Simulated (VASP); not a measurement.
Input of a VASP 6.6.1 run:

INCAR

```
  PREC = Accurate
  ENCUT = 520
  EDIFF = 1E-6
  ISMEAR = 0
  SIGMA = 0.05
  LREAL = Auto
  LASPH = T
  NELM = 150
  ALGO = Normal
  ISIF = 2
  LWAVE = F
  LCHARG = T
  ISPIN = 2
  MAGMOM = 2 0 0 0 0 0 0 0 0 0 0 0 0 0 0 0
  LORBIT = 11
  LMAXMIX = 4
  LDAU = T
  LDAUTYPE = 2
  LDAUL = 2 -1 -1
  LDAUU = 3 0 0
  LDAUJ = 0 0 0
  LDAUPRINT = 1
  GGA = PS
  LELF = T
  LVHAR = T
  NBANDS = 55
```

KPOINTS

```
regular mesh
0
Gamma
  4 4 4
```

Contents of POSCAR:

```
TiBe7O8
1.0
    5.3966032000      0.0000000000      0.0000000000
   -2.6983016000      4.6735954000      0.0000000000
    0.0000000000      0.0000000000      4.3776000000
Ti Be O
1 7 8
Direct
    0.1666666667      0.3333333333      0.0250078772
    0.1708964507      0.8354482253      0.9909409859
    0.6645517747      0.3291035493      0.9909409859
    0.6645517747      0.8354482253      0.9909409859
    0.3397240829      0.1602759171      0.5051566331
    0.3397240829      0.6794481658      0.5051566331
    0.8205518342      0.1602759171      0.5051566331
    0.8333333333      0.6666666667      0.4914454792
    0.1666666667      0.3333333333      0.4762251074
    0.1636412869      0.8318206435      0.3646772222
    0.6681793565      0.3363587131      0.3646772222
    0.6681793565      0.8318206435      0.3646772222
    0.3565142533      0.1434857467      0.8607297056
    0.3565142533      0.7130285066      0.8607297056
    0.7869714934      0.1434857467      0.8607297056
    0.8333333333      0.6666666667      0.8676078961
```

Potentials or basis: VASP PAW PBE potentials, release 64 (Ti_sv, Be, O).

Run with:

```sh
$ cat potpaw_PBE.64/Ti_sv/POTCAR potpaw_PBE.64/Be/POTCAR potpaw_PBE.64/O/POTCAR > POTCAR
$ mpirun -np 1 vasp_std > vasp.out
```

(1) What does it give for the largest force?

(2) What does it give for the pressure?

(3) What does it give for the net moment?

Results:

(1) 0.198 eV/Å.

(2) 27.7 GPa.

(3) 2.00 μB per cell.

Caveat: the PAW data sets were made with another functional, which shifts forces and pressure a little.

The PBEsol+U single point behind this (16 atoms in its input) took 3.2 min of wall time on one MPI rank of AMD EPYC 9R45 (Zen 5). The host was shared, so the time is rough.
